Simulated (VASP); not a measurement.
# BRh (P6_3/mmc) in VASP: notebook

One crystal, BRh, is run at these levels: PBEsol; tasks: single point, relaxation of cell and atoms.

All numbers are computed with VASP 6.6.1; they aren't measurements. Logs are shortened: lines on timing, memory, paths and dates and some standing lists are left out, and cuts for length are marked.

### 1 Starting point

The structure is hexagonal, space group P6_3/mmc (No. 194). The conventional cell has a = 3.360 Å, b = 3.360 Å, c = 4.075 Å, α = 90.00°, β = 90.00°, γ = 120.00°. Around B (site symmetry -3m) lie 2 B at 2.04 Å and 6 Rh at 2.19 Å. Rh (site symmetry -6m2) has 6 B at 2.19 Å as nearest neighbours.

The cell comes from a database or a generator and needn't be the stable form of this composition.

### 2 Single point, PBEsol

The input, INCAR:

```
PREC = Accurate ; ENCUT = 520
EDIFF = 1E-6 ; ISMEAR = -1
SIGMA = 0.15 ; LREAL = False
LASPH = True ; NELM = 100
ALGO = Normal ; ISIF = 2
LWAVE = False ; LCHARG = True
GGA = PS ; LELF = True
LVHAR = True ; NBANDS = 26
```

The input, KPOINTS:

```
regular mesh
0
Gamma
  8 8 6
```

The input, POSCAR:

```
BRh
1.0
    3.3600820194      0.0000000000      0.0000000000
   -1.6800410097      2.9099163876      0.0000000000
    0.0000000000      0.0000000000      4.0750821054
B Rh
2 2
Direct
    0.0000000000      0.0000000000      0.0000000000
    0.0000000000      0.0000000000      0.5000000000
    0.6666666667      0.3333333333      0.7500000000
    0.3333333333      0.6666666667      0.2500000000
```

Potentials or basis: VASP PAW PBE potentials, release 64 (B, Rh_pv).

Command:

```bash
> cat potpaw_PBE.64/B/POTCAR potpaw_PBE.64/Rh_pv/POTCAR > POTCAR
> mpirun -np 1 vasp_std > vasp.out
```

OUTCAR:

```text
PREC = Accurate
   ENCUT = 520
   EDIFF = 1E-6
   ISMEAR = -1
   LREAL = False
   LASPH = True
   NELM = 100
   ISIF = 2
   GGA = PS

 ion  position               nearest neighbor table
   1  0.000  0.000  0.000-   2 2.04   2 2.04   4 2.19   3 2.19   3 2.19   4 2.19   3 2.19   4 2.19

   2  0.000  0.000  0.500-   1 2.04   1 2.04   4 2.19   3 2.19   3 2.19   4 2.19   3 2.19   4 2.19

   3  0.667  0.333  0.750-   1 2.19   2 2.19   1 2.19   2 2.19   1 2.19   2 2.19   4 2.81   4 2.81
                             4 2.81   4 2.81   4 2.81   4 2.81
   4  0.333  0.667  0.250-   1 2.19   2 2.19   1 2.19   2 2.19   1 2.19   2 2.19   3 2.81   3 2.81
                             3 2.81   3 2.81   3 2.81   3 2.81

  LATTYP: Found a hexagonal cell.
 ALAT       =     3.3600820194
 C/A-ratio  =     1.2127924503

  Lattice vectors:

 A1 = (   3.3600820194,   0.0000000000,   0.0000000000)
 A2 = (  -1.6800410097,   2.9099163876,   0.0000000000)
 A3 = (   0.0000000000,   0.0000000000,   4.0750821054)

Analysis of symmetry for initial positions (statically):
=====================================================================
 Subroutine PRICEL returns:
 Original cell was already a primitive cell.

 Routine SETGRP: Setting up the symmetry group for a
 hexagonal supercell.

 Subroutine GETGRP returns: Found 24 space group operations
 (whereof 12 operations were pure point group operations)
 out of a pool of 24 trial point group operations.

The static configuration has the point symmetry D_3d.
 The point group associated with its full space group is D_6h.

Analysis of symmetry for dynamics (positions and initial velocities):
=====================================================================
 Subroutine PRICEL returns:
 Original cell was already a primitive cell.

 Routine SETGRP: Setting up the symmetry group for a
 hexagonal supercell.

 Subroutine GETGRP returns: Found 24 space group operations
 (whereof 12 operations were pure point group operations)
 out of a pool of 24 trial point group operations.

The dynamic configuration has the point symmetry D_3d.
 The point group associated with its full space group is D_6h.

 Subroutine INISYM returns: Found 24 space group operations
 (whereof 12 operations are pure point group operations),
 and found     1 'primitive' translations

----------------------------------------------------------------------------------------

                                     Primitive cell

  volume of cell :      39.8444

  direct lattice vectors                    reciprocal lattice vectors
     3.360082019  0.000000000  0.000000000     0.297611783  0.171826243  0.000000000
    -1.680041010  2.909916388  0.000000000     0.000000000  0.343652486  0.000000000
     0.000000000  0.000000000  4.075082105     0.000000000  0.000000000  0.245393829

  length of vectors
     3.360082019  3.360082019  4.075082105     0.343652486  0.343652486  0.245393829

  position of ions in fractional coordinates (direct lattice)
     0.000000000  0.000000000  0.000000000
     0.000000000  0.000000000  0.500000000
     0.666666667  0.333333333  0.750000000
     0.333333333  0.666666667  0.250000000

  ion indices of the primitive-cell ions
   primitive index   ion index
                 1           1
                 2           2
                 3           3
                 4           4

----------------------------------------------------------------------------------------

 KPOINTS: regular mesh

Automatic generation of k-mesh.
 Grid dimensions read from file:
 generate k-points for:    8    8    6

 Generating k-lattice:

  Cartesian coordinates                     Fractional coordinates (reciprocal lattice)
     0.037201473  0.021478280  0.000000000     0.125000000  0.000000000  0.000000000
     0.000000000  0.042956561  0.000000000     0.000000000  0.125000000  0.000000000
     0.000000000  0.000000000  0.040898971     0.000000000  0.000000000  0.166666667

  Length of vectors
     0.042956561  0.042956561  0.040898971

  Shift w.r.t. Gamma in fractional coordinates (k-lattice)
     0.000000000  0.000000000  0.000000000

 Subroutine IBZKPT returns following result:
 ===========================================

 Found     40 irreducible k-points:

 Following reciprocal coordinates:
            Coordinates               Weight
  0.000000  0.000000  0.000000      1.000000
  0.125000  0.000000  0.000000      6.000000
  0.250000  0.000000  0.000000      6.000000
  0.375000 -0.000000  0.000000      6.000000
  0.500000  0.000000  0.000000      3.000000
  0.125000  0.125000  0.000000      6.000000
[... 16 lines left out ...]
  0.250000  0.000000  0.333333     12.000000
  0.375000 -0.000000  0.333333     12.000000
 [... further k-points ...]
   k-points           NKPTS =     40   k-points in BZ     NKDIM =     40   number of bands    NBANDS=     26
   number of dos      NEDOS =    301   number of ions     NIONS =      4
   total plane-waves  NPLWV =  23520
   dimension x,y,z NGX =    28 NGY =   28 NGZ =   30
   dimension x,y,z NGXF=    56 NGYF=   56 NGZF=   60
   ions per type =               2   2
   NGX,Y,Z   is equivalent  to a cutoff of  13.85, 13.85, 12.24 a.u.
   NGXF,Y,Z  is equivalent  to a cutoff of  27.71, 27.71, 24.48 a.u.
 SYSTEM =  unknown system
   PREC   = accura    normal or accurate (medium, high low for compatibility)
   ISTART =      0    job   : 0-new  1-cont  2-samecut
   ICHARG =      2    charge: 1-file 2-atom 10-const
   ISPIN  =      1    spin polarized calculation?
   LNONCOLLINEAR =      F non collinear calculations
   LSORBIT =      F    spin-orbit coupling
   LASPH  =      T    aspherical Exc in radial PAW
   ENCUT  =  520.0 eV  38.22 Ry    6.18 a.u.   6.25  6.25  7.58*2*pi/ulx,y,z
   NELM   =    100;   NELMIN=  2; NELMDL= -5     # of ELM steps
   EDIFF  = 0.1E-05   stopping-criterion for ELM
   LREAL  =      F    real-space projection
   EDIFFG = 0.1E-04   stopping-criterion for IOM
   NSW    =      0    number of steps for IOM
   IBRION =     -1    ionic relax: 0-MD 1-quasi-New 2-CG
   NFREE  =      0    steps in history (QN), initial steepest desc. (CG)
   ISIF   =      2    stress and relaxation
   ISYM   =      2    0-nonsym 1-usesym 2-fastsym
   POTIM  = 0.5000    time-step for ionic-motion
   TEBEG  =    0.0;   TEEND  =   0.0 temperature during run
   PSTRESS=    0.0 pullay stress
   NELECT =      36.0000    total number of electrons
   NUPDOWN=      -1.0000    fix difference up-down
   EMIN   =  10.00;   EMAX   =-10.00  energy-range for DOS
   EFERMI =   0.00;   METHOD = LEGACY
   ISMEAR =    -1;   SIGMA  =   0.15  broadening in eV -4-tet -1-fermi 0-gaus
   EFERMI_NEDOS =   21; number of points for ismear=-14 and -15
   IALGO  =     38    algorithm
   IMIX   =      4    mixing-type and parameters
     AMIX     =   0.40;   BMIX     =  1.00
     AMIX_MAG =   1.60;   BMIX_MAG =  1.00
  volume/ion in A,a.u.               =       9.96        67.22
  Fermi-wavevector in a.u.,A,eV,Ry     =   1.582657  2.990788 34.079907  2.504803
  Thomas-Fermi vector in A             =   2.682547
   LORBIT       =      0    0 simple, 1 ext, 2 COOP (PROOUT), +10 PAW based schemes
   GGA     = PS    functional components
   LHFCALC =     F    Hartree Fock is set to
   AEXX    =    0.0000 exact exchange contribution
   IVDW    =     0    specifies the selected vdW correction
   LEPSILON=     F    determine dielectric tensor
   LRPA    =     F    only Hartree local field effects (RPA)
 non-spin polarized calculation
  energy-cutoff  :      520.00
  volume of cell :       39.84
 maximum number of plane-waves:      1095
 NGX is ok and might be reduce to    28
   NGX = 13   NGY = 13   NGZ = 15

 number of electron      36.0000009 magnetization

 Free energy of the ion-electron system (eV)
  ---------------------------------------------------
  ext. energy  EPLUGINS =         0.00000000
  ---------------------------------------------------
  free energy    TOTEN  =       -32.10626617 eV

  energy without entropy =      -32.06283528  energy(sigma->0) =      -32.08455072

 E-fermi :  11.2565     XC(G=0): -13.6940

 val. band max:       11.2294193972   @ k =   0.0000   0.0000   0.0000
 cond. band min:      11.2921877591   @ k =   0.1250   0.1250   0.0000
 fundamental gap:      0.0627683619
 Fermi energy:        11.2565207562

 k-point     1 :       0.0000    0.0000    0.0000
  band No.  band energies     occupation
      1     -35.9378      2.00000
      2     -35.9378      2.00000
      3     -35.8190      2.00000
      4     -35.8190      2.00000
      5     -35.8097      2.00000
      6     -35.4316      2.00000
[... 18 lines left out ...]
     25      21.5823      0.00000
     26      21.5823      0.00000

 k-point     2 :       0.1250    0.0000    0.0000
  band No.  band energies     occupation
      1     -35.9458      2.00000
      2     -35.9457      2.00000
      3     -35.8292      2.00000
      4     -35.8157      2.00000
      5     -35.7963      2.00000
      6     -35.4434      2.00000
[... 18 lines left out ...]
     25      21.9134      0.00000
     26      22.8093      0.00000

 k-point     3 :       0.2500    0.0000    0.0000
  band No.  band energies     occupation
      1     -35.9648      2.00000
      2     -35.9630      2.00000
      3     -35.8542      2.00000
      4     -35.8094      2.00000
      5     -35.7592      2.00000
      6     -35.4768      2.00000
[... 18 lines left out ...]
     25      21.9843      0.00000
     26      23.1543      0.00000

 k-point     4 :       0.3750   -0.0000    0.0000
  band No.  band energies     occupation
      1     -35.9832      2.00000
      2     -35.9788      2.00000
      3     -35.8795      2.00000
      4     -35.8047      2.00000
      5     -35.7094      2.00000
      6     -35.5229      2.00000
[... 18 lines left out ...]
     25      21.7217      0.00000
     26      23.4350      0.00000

 k-point     5 :       0.5000    0.0000    0.0000
  band No.  band energies     occupation
      1     -35.9907      2.00000
      2     -35.9850      2.00000
      3     -35.8901      2.00000
      4     -35.8031      2.00000
      5     -35.6788      2.00000
      6     -35.5519      2.00000
[... 18 lines left out ...]
     25      21.9606      0.00000
     26      22.6725      0.00000

 k-point     6 :       0.1250    0.1250    0.0000
  band No.  band energies     occupation
      1     -35.9633      2.00000
      2     -35.9541      2.00000
      3     -35.8451      2.00000
      4     -35.8128      2.00000
      5     -35.7709      2.00000
      6     -35.4662      2.00000
[... 427 lines left out ...]
 k-point    21 :       0.0000    0.0000    0.3333
  band No.  band energies     occupation
      1     -35.9081      2.00000
      2     -35.9081      2.00000
      3     -35.8487      2.00000
      4     -35.8487      2.00000
      5     -35.7187      2.00000
      6     -35.5297      2.00000
[... 18 lines left out ...]
     25      20.1094      0.00000
     26      20.2210      0.00000

 k-point    22 :       0.1250    0.0000    0.3333
  band No.  band energies     occupation
      1     -35.9268      2.00000
      2     -35.9133      2.00000
      3     -35.8652      2.00000
      4     -35.8483      2.00000
      5     -35.7010      2.00000
      6     -35.5281      2.00000
[... 18 lines left out ...]
     25      20.1512      0.00000
     26      20.4747      0.00000

 k-point    23 :       0.2500    0.0000    0.3333
  band No.  band energies     occupation
      1     -35.9642      2.00000
      2     -35.9248      2.00000
      3     -35.9037      2.00000
      4     -35.8480      2.00000
      5     -35.6631      2.00000
      6     -35.5281      2.00000
[... 18 lines left out ...]
     25      20.3364      0.00000
     26      21.0921      0.00000

 k-point    24 :       0.3750   -0.0000    0.3333
  band No.  band energies     occupation
      1     -35.9953      2.00000
      2     -35.9407      2.00000
      3     -35.9355      2.00000
      4     -35.8485      2.00000
      5     -35.6251      2.00000
      6     -35.5358      2.00000
[... 18 lines left out ...]
     25      20.8856      0.00000
     26      21.4731      0.00000

 [... further k-points ...]
[... 5 lines left out ...]
  --------------------------------------------------------------------------------------
  -------------------------------------------------------------------------------------
  Total        0.0480013      0.0480013      0.0483144      0.0000000      0.0000000     -0.0000000
  in kB        1.9301739      1.9301739      1.9427656      0.0000000      0.0000000     -0.0000000
  external PRESSURE =       1.9343711 kB  Pullay stress =       0.0000000 kB

 VOLUME and BASIS-vectors are now :
 -----------------------------------------------------------------------------
  energy-cutoff  :      520.00
  volume of cell :       39.84
      direct lattice vectors                 reciprocal lattice vectors
     3.360082019  0.000000000  0.000000000     0.297611783  0.171826243  0.000000000
    -1.680041010  2.909916388  0.000000000     0.000000000  0.343652486  0.000000000
     0.000000000  0.000000000  4.075082105     0.000000000  0.000000000  0.245393829

 POSITION                                       TOTAL-FORCE (eV/Angst)
 -----------------------------------------------------------------------------------
      0.00000      0.00000      0.00000        -0.000000      0.000000     -0.000000
      0.00000      0.00000      2.03754        -0.000000      0.000000     -0.000000
      1.68004      0.96997      3.05631         0.000000     -0.000000      0.000000
     -0.00000      1.93994      1.01877        -0.000000      0.000000     -0.000000
 -----------------------------------------------------------------------------------
    total drift:                                0.000000     -0.000000     -0.000000

  FREE ENERGIE OF THE ION-ELECTRON SYSTEM (eV)
  ---------------------------------------------------
  free  energy   TOTEN  =       -32.1062661655 eV

  energy  without entropy=      -32.0628352785  energy(sigma->0) =      -32.08455072
```

Run time: 16 s. Hardware: 1 thread of Intel Xeon 6975P-C (Granite Rapids), shared host; peak memory 0.18 GiB.

What came out:

```
Free energy            : -32.1063 eV
Pressure               : 0.2 GPa
Band gap on the k mesh : none (metal or under the smearing width)
```

Levels at points of the mesh, in eV from the Fermi level:
```tsv
k point	band 16	band 17	band 18	band 19	band 20	band 21
(0.00, 0.00, 0.00)	-2.90	-2.90	-2.32	-0.03	5.82	5.82
(0.50, 0.00, 0.00)	-1.98	-1.26	-0.75	-0.42	1.24	3.34
(0.00, 0.00, 0.50)	-1.75	-1.75	-1.75	4.61	4.61	4.72
(0.50, 0.00, 0.50)	-2.65	-1.86	-1.86	0.85	0.85	4.21
```

Caveat: the PAW data sets were made with another functional, which shifts forces and pressure a little.

[end of part 1 of 2]
